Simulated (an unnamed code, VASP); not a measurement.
# Cross-check of In5Cl9 (R-3c) between VASP and the unnamed code

Wanted: the spread between two codes on one cell, functional and k mesh. Of the first pair: The structure shown is the start of the unnamed-code relaxation below; VASP solves that cell, so the two are compared at the walk's first step.

Method: plane waves, with VASP 6.6.1 beside it; PBEsol, in the unnamed code.

### 1. The structure

The structure is trigonal, space group R-3c (No. 167). Conventional cell: a = 12.385 Å, b = 12.385 Å, c = 17.843 Å, α = 90.00°, β = 90.00°, γ = 120.00°. In has 6 Cl at 2.43 to 2.66 Å nearest. Nearest to In lie 4 Cl at 3.36 to 3.39 Å. Cl has 1 In at 2.43 Å nearest. Nearest to Cl lie 2 In at 2.66 Å. Farther neighbours and most contacts between anions are not listed.

### 2. The unnamed code: relaxation, PBEsol

The unnamed code runs on its default PAW (the set named soft_2) files.

The two programs are compared at the cell with which this relaxation starts, whose forces are those of its first step.

input.yaml

```yaml
crystal:
  lattice:
    - [6.1925314, 3.5752597, 5.947652]
    - [-6.1925314, 3.5752597, 5.947652]
    - [0.0, -7.1505193, 5.947652]
  atoms:
    - { symbol: In, position: [0.14832649, 0.14832649, 0.14832649] }
    - { symbol: In, position: [0.35167351, 0.35167351, 0.35167351] }
    - { symbol: In, position: [0.85167351, 0.85167351, 0.85167351] }
    - { symbol: In, position: [0.64832649, 0.64832649, 0.64832649] }
    - { symbol: In, position: [0.56648934, 0.25, 0.93351066] }
    - { symbol: In, position: [0.25, 0.93351066, 0.56648934] }
    - { symbol: In, position: [0.93351066, 0.56648934, 0.25] }
    - { symbol: In, position: [0.43351066, 0.75, 0.06648934] }
    - { symbol: In, position: [0.75, 0.06648934, 0.43351066] }
    - { symbol: In, position: [0.06648934, 0.43351066, 0.75] }
    - { symbol: Cl, position: [0.41754576, 0.57861008, 0.77099549] }
    - { symbol: Cl, position: [0.57861008, 0.77099549, 0.41754576] }
    - { symbol: Cl, position: [0.77099549, 0.41754576, 0.57861008] }
    - { symbol: Cl, position: [0.72900451, 0.92138992, 0.08245424] }
    - { symbol: Cl, position: [0.92138992, 0.08245424, 0.72900451] }
    - { symbol: Cl, position: [0.08245424, 0.72900451, 0.92138992] }
    - { symbol: Cl, position: [0.58245424, 0.42138992, 0.22900451] }
    - { symbol: Cl, position: [0.42138992, 0.22900451, 0.58245424] }
    - { symbol: Cl, position: [0.22900451, 0.58245424, 0.42138992] }
    - { symbol: Cl, position: [0.27099549, 0.07861008, 0.91754576] }
    - { symbol: Cl, position: [0.25, 0.40684864, 0.09315136] }
    - { symbol: Cl, position: [0.09315136, 0.25, 0.40684864] }
    - { symbol: Cl, position: [0.40684864, 0.09315136, 0.25] }
    - { symbol: Cl, position: [0.75, 0.59315136, 0.90684864] }
    - { symbol: Cl, position: [0.90684864, 0.75, 0.59315136] }
    - { symbol: Cl, position: [0.59315136, 0.90684864, 0.75] }
    - { symbol: Cl, position: [0.91754576, 0.27099549, 0.07861008] }
    - { symbol: Cl, position: [0.07861008, 0.91754576, 0.27099549] }
basis:
  ecutwfc: 420
  xc_grid: 2
hamiltonian:
  xc: pbesol
kpoints:
  mp_grid: { grid: [3, 3, 3] }
scf:
  occupations: { method: fermi_dirac, width: 0.01 }
  max_iter: 150
output:
  forces: true
  stress: true
relax:
  f_tol: 0.01
  max_steps: 60
  cell: {}
checkpoint:
  write: "../pbesol.run"
  compress: false
  write_wavefunctions: false
  write_every: 100000
```

The run is started by

```bash
dft run input.yaml --threads 4 --pin off --max-ram 5652MiB --backend cpu --events-out ev --progress --plain --runs-dir out
```

Numbers of over 12 decimals in the logs are rounded to 6 here.

The program printed:

```text
Engine: dft, aarch64-unknown-linux-gnu
Pseudopotentials: kind: paw
Pseudopotential: In, paw, valence charge 13, recommended cutoff 420 eV (normal), In.paw
Pseudopotential: Cl, paw, valence charge 7, recommended cutoff 420 eV (normal), Cl.paw
Functional definition: PBEsol
  exchange = pbesol_x
  correlation = pbesol_c
Crystal: 28 atoms, lattice volume = 790.083 Å³
Basis set: ecut = 420 eV, 15457 PW (Γ), exchange–correlation on 128×128×128 points (8 copies of the dense FFT grid, shifted against one another)
Bands: 156, of which v1, the nominal top of the filled ones, is band 128 counted from 1 (127 counted from 0)
Symmetry: 12 space group operations
Space group: R-3c (ITA 167), of the structure as read, at distance tolerance 9.2e-5 Å
k-points: 6 of 27
Non-local potential: In, projectors of the file, l = 0: 2, l = 1: 2, l = 2: 2, l = 3: 2
Non-local potential: Cl, projectors of the file, l = 0: 2, l = 1: 2, l = 2: 2
PAW form: soft (Blöchl's): semilocal exchange-correlation on the pseudo side does not see the compensation charge
PAW frozen core: In, regenerated for the run's functional, and the local potential with it (the file was generated under x = pbe(κ = 0.804, μ = 0.219515), c = pbe(β = 0.066725))
PAW frozen core: Cl, regenerated for the run's functional, and the local potential with it (the file was generated under x = pbe(κ = 0.804, μ = 0.219515), c = pbe(β = 0.066725))
PAW one-centre angular grid: In, 590 points (default); XC on 64 Gauss nodes
PAW one-centre angular grid: Cl, 110 points (default); XC on 64 Gauss nodes
Initial density: superposition of atomic densities (neutral atoms: chi_scale 0, normalization atom), corrected by the library's trained network
Initial wavefunctions: pseudopotential atomic-orbital guess
Functional: x = pbesol(κ = 0.804, μ = 0.123457), c = pbesol(β = 0.046)
SCF iter   1: F=—  HF=-74374.976603 eV  |F-HF|=—  |Δ(HF+E_count)|=         —  Δρ=4.01e-3  dr2=1.89e-1  ethr=1.77e-3  ⟨swp⟩=6.2  Hψ=3454  notcnv=0  defer=47
preconditioner: auto → Resta (q_TF=auto, 2.261 Å⁻¹)  ε∞=3.7  [insulator: Δε(μ)=2.809 eV  Ē_g=12.868 eV  σ=0.010 eV  W_gap=1.00  n_scr=154 (ndim 8)  ℏωp=21.1 eV  f_vac=0.029  D(μ)=0.00/eV (n_scr^D=0)  ε∞_Penn≈3.7]
SCF iter   2: F=—  HF=-74374.927354 eV  |F-HF|=—  |Δ(HF+E_count)|=   4.92e-2  Δρ=1.49e-3  dr2=2.56e-2  ethr=7.39e-5  ⟨swp⟩=2.0  Hψ=1458  notcnv=0  defer=144
SCF iter   3: F=—  HF=-74374.923400 eV  |F-HF|=—  |Δ(HF+E_count)|=   3.95e-3  Δρ=4.82e-4  dr2=1.68e-3  ethr=1.00e-5  ⟨swp⟩=3.0  Hψ=1584  notcnv=0  defer=144
SCF iter   4: F=—  HF=-74374.924031 eV  |F-HF|=—  |Δ(HF+E_count)|=   6.31e-4  Δρ=1.35e-4  dr2=1.52e-4  ethr=6.55e-7  ⟨swp⟩=2.5  Hψ=1513  notcnv=0  defer=144
SCF iter   5: F=—  HF=-74374.924031 eV  |F-HF|=—  |Δ(HF+E_count)|=   3.67e-7  Δρ=3.86e-5  dr2=1.28e-5  ethr=5.95e-8  ⟨swp⟩=2.2  Hψ=1389  notcnv=0  defer=144
SCF iter   6: F=—  HF=-74374.924760 eV  |F-HF|=—  |Δ(HF+E_count)|=   7.29e-4  Δρ=1.09e-5  dr2=1.16e-6  ethr=5.00e-9  ⟨swp⟩=2.0  Hψ=1557  notcnv=0  defer=144
SCF iter   7: F=-74374.924761 eV  HF=-74374.924761 eV  |F-HF|=4.68e-8  |Δ(HF+E_count)|=   4.51e-7  Δρ=2.85e-6  dr2=9.56e-8  ethr=3.91e-11  ⟨swp⟩=3.0  Hψ=4048  notcnv=0
SCF 1 converged in 7 iterations: F = -74374.924761 eV  dr2 = 9.56e-8
  greatest PAW one-centre occupation: 0.987 electrons in one spin orbital (limit 2), on the In atom at site 2 (counted from 0), in its partial waves of l = 2
relax step   1: F+E_penalty+E_count = -74374.92476078 eV  Δ(F+E_penalty+E_count) = +0.000e0 eV  max|allowed force component| = 9.094e-2 eV/Å  Δτ_max = 0.0000 Å  P = -0.915 GPa  Ω = 790.083 Å³  (7 SCF iters, dr2 threshold 1.00e-7 eV, accepted)
[...]
relax step   7: F+E_penalty+E_count = -74375.05709763 eV  Δ(F+E_penalty+E_count) = -3.024e-4 eV  max|allowed force component| = 5.378e-3 eV/Å  Δτ_max = 0.0041 Å  P = +0.007 GPa  Ω = 755.652 Å³  energy of the carried Pulay correction = +4.251e-3 eV  (5 SCF iters, dr2 threshold 3.72e-8 eV, accepted)
[...]
relax step   8: F+E_penalty+E_count = -74375.05300037 eV  Δ(F+E_penalty+E_count) = +4.097e-3 eV  max|allowed force component| = 5.600e-3 eV/Å  Δτ_max = 0.0000 Å  P = +0.006 GPa  Ω = 755.652 Å³  stress off target by 1.27e-2 GPa  SCF on the basis re-selected at this cell (its energy is not comparable with the rows above)  (5 SCF iters)
basis re-selected at this cell: Δ(F+E_penalty+E_count) = +4.097e-3 eV, ΔP = -0.001 GPa vs the last step (what re-selecting the basis moved, of the pressure what is left beyond the Pulay correction that the steps carried, after the strain that the cell walked since its last selection, with what the two solves' SCF thresholds leave and, on support functions, any second-order correction that the steps lacked; it is no m [...]
SCF converged after 5 iterations
Free energy (F): -74375.053000 eV
Harris-Foulkes:  -74375.053000 eV  (|F-HF|=1.46e-11)
Internal energy: -74375.053000 eV  (E = F + TS)
E sigma→0 (E₀):  -74375.053000 eV
Fermi energy:    4.927006 eV
--- Per-component energies (eV) ---
  E_band       = -1116.974783
  E_kinetic    = 5294.094631
  E_local      = -18452.899677  (includes V_loc(G=0)·N_el)
  E_nonlocal   = 4210.106529
  E_hartree    = 6971.753657
  E_xc         = -4033.711957
  E_vxc        = -3169.361326  (∫ρ·V_xc dr)
  E_paw        = -52371.171059  (= ΣΔE_a)
  E_vpaw       = -2942.424372  (= ΣTr[D̂ρ^β])
  E_aug_tail   = 0.001952  (compensation charges beyond the density's cutoff)
  E_ewald      = -15996.997878
  E_core_change = 3.770803  (= ΣΔE_core)
  E_smearing   = -0.000000  (= −TS)
  E_closure    = 0.000000  (closes the sum)
  Σ components = -74375.053000   (vs F -74375.053000, Δ=0.00e0)
--- Forces (eV/Å), atoms counted from 1 ---
  atom   1  In     0.00000000    -0.00000000    -0.00351912
  atom   2  In     0.00000000     0.00000000     0.00351912
  atom   3  In    -0.00000000     0.00000000     0.00351912
  atom   4  In    -0.00000000    -0.00000000    -0.00351912
  atom   5  In    -0.00084190    -0.00145821     0.00000000
  atom   6  In    -0.00084190     0.00145821    -0.00000000
  atom   7  In     0.00168380     0.00000000     0.00000000
  atom   8  In     0.00084190     0.00145821    -0.00000000
  atom   9  In     0.00084190    -0.00145821     0.00000000
  atom  10  In    -0.00168380    -0.00000000    -0.00000000
  atom  11  Cl    -0.00028561    -0.00044105    -0.00037933
  atom  12  Cl    -0.00023915     0.00046787    -0.00037933
  atom  13  Cl     0.00052477    -0.00002682    -0.00037933
  atom  14  Cl    -0.00023915    -0.00046787     0.00037933
  atom  15  Cl    -0.00028561     0.00044105     0.00037933
  atom  16  Cl     0.00052477     0.00002682     0.00037933
  atom  17  Cl     0.00028561     0.00044105     0.00037933
  atom  18  Cl     0.00023915    -0.00046787     0.00037933
  atom  19  Cl    -0.00052477     0.00002682     0.00037933
  atom  20  Cl     0.00023915     0.00046787    -0.00037933
  atom  21  Cl    -0.00280020     0.00485009    -0.00000000
  atom  22  Cl    -0.00280020    -0.00485009     0.00000000
  atom  23  Cl     0.00560040    -0.00000000    -0.00000000
  atom  24  Cl     0.00280020    -0.00485009     0.00000000
  atom  25  Cl     0.00280020     0.00485009    -0.00000000
  atom  26  Cl    -0.00560040     0.00000000    -0.00000000
  atom  27  Cl    -0.00052477    -0.00002682    -0.00037933
  atom  28  Cl     0.00028561    -0.00044105    -0.00037933
  max |Σ_I F_I| component: 7.86e-18 eV/Å
--- Stress (GPa, compression-positive) ---
        0.002450      -0.000000       0.000000
       -0.000000       0.002450       0.000000
        0.000000       0.000000       0.012748
  P = ⅓ Tr σ = 0.0059 GPa (0.059 kbar)
--- Relaxed structure (7 steps of the walk, 7 accepted, 1 SCFs on fresh bases) ---
  F+E_penalty+E_count = -74375.05300037 eV   max|allowed force component| = 5.600e-3 eV/Å   (the final SCF, on the basis selected at the relaxed cell)
  cell:  # Å, volume = 755.6517 Å³
    - [6.125717, 3.536684, 5.813226]
    - [-6.125717, 3.536684, 5.813226]
    - [0, -7.073369, 5.813226]
  atoms:
    - { symbol: In, position: [0.146297, 0.146297, 0.146297] }
    - { symbol: In, position: [0.353703, 0.353703, 0.353703] }
    - { symbol: In, position: [0.853703, 0.853703, 0.853703] }
    - { symbol: In, position: [0.646297, 0.646297, 0.646297] }
    - { symbol: In, position: [0.558236, 0.25, 0.941764] }
    - { symbol: In, position: [0.250000, 0.941764, 0.558236] }
    - { symbol: In, position: [0.941764, 0.558236, 0.250000] }
    - { symbol: In, position: [0.441764, 0.75, 0.058236] }
    - { symbol: In, position: [0.75, 0.058236, 0.441764] }
    - { symbol: In, position: [0.058236, 0.441764, 0.75] }
    - { symbol: Cl, position: [0.415090, 0.573952, 0.773256] }
    - { symbol: Cl, position: [0.573952, 0.773256, 0.415090] }
    - { symbol: Cl, position: [0.773256, 0.415090, 0.573952] }
    - { symbol: Cl, position: [0.726744, 0.926048, 0.084910] }
    - { symbol: Cl, position: [0.926048, 0.084910, 0.726744] }
    - { symbol: Cl, position: [0.084910, 0.726744, 0.926048] }
    - { symbol: Cl, position: [0.584910, 0.426048, 0.226744] }
    - { symbol: Cl, position: [0.426048, 0.226744, 0.584910] }
    - { symbol: Cl, position: [0.226744, 0.584910, 0.426048] }
    - { symbol: Cl, position: [0.273256, 0.073952, 0.915090] }
    - { symbol: Cl, position: [0.250000, 0.407792, 0.092208] }
    - { symbol: Cl, position: [0.092208, 0.250000, 0.407792] }
    - { symbol: Cl, position: [0.407792, 0.092208, 0.250000] }
    - { symbol: Cl, position: [0.750000, 0.592208, 0.907792] }
    - { symbol: Cl, position: [0.907792, 0.75, 0.592208] }
    - { symbol: Cl, position: [0.592208, 0.907792, 0.750000] }
    - { symbol: Cl, position: [0.915090, 0.273256, 0.073952] }
    - { symbol: Cl, position: [0.073952, 0.915090, 0.273256] }
```

The job ended after 87 s (4 threads of Arm Neoverse V2, shared host).

The column dr2 measures how far the density is from self-consistency, as an energy; F and HF (Harris–Foulkes) agree once it is small.

(Part 1 of 3 ends here.)

[Lines on the potential files, build, host, timing and source positions are cut from VASP's logs without a mark.]

[Logs are printed without paths, hosts, clocks, repeated set-up lines and the standing remarks that a program may print on its own settings, such as how far it seeks lower states.]

[Hosts, paths, dates, database ids (printed as entryN), source tags and the programs' standing remarks are cut or masked in the printed files.]

[VASP runs that did not converge can be left out without a line of their own.]
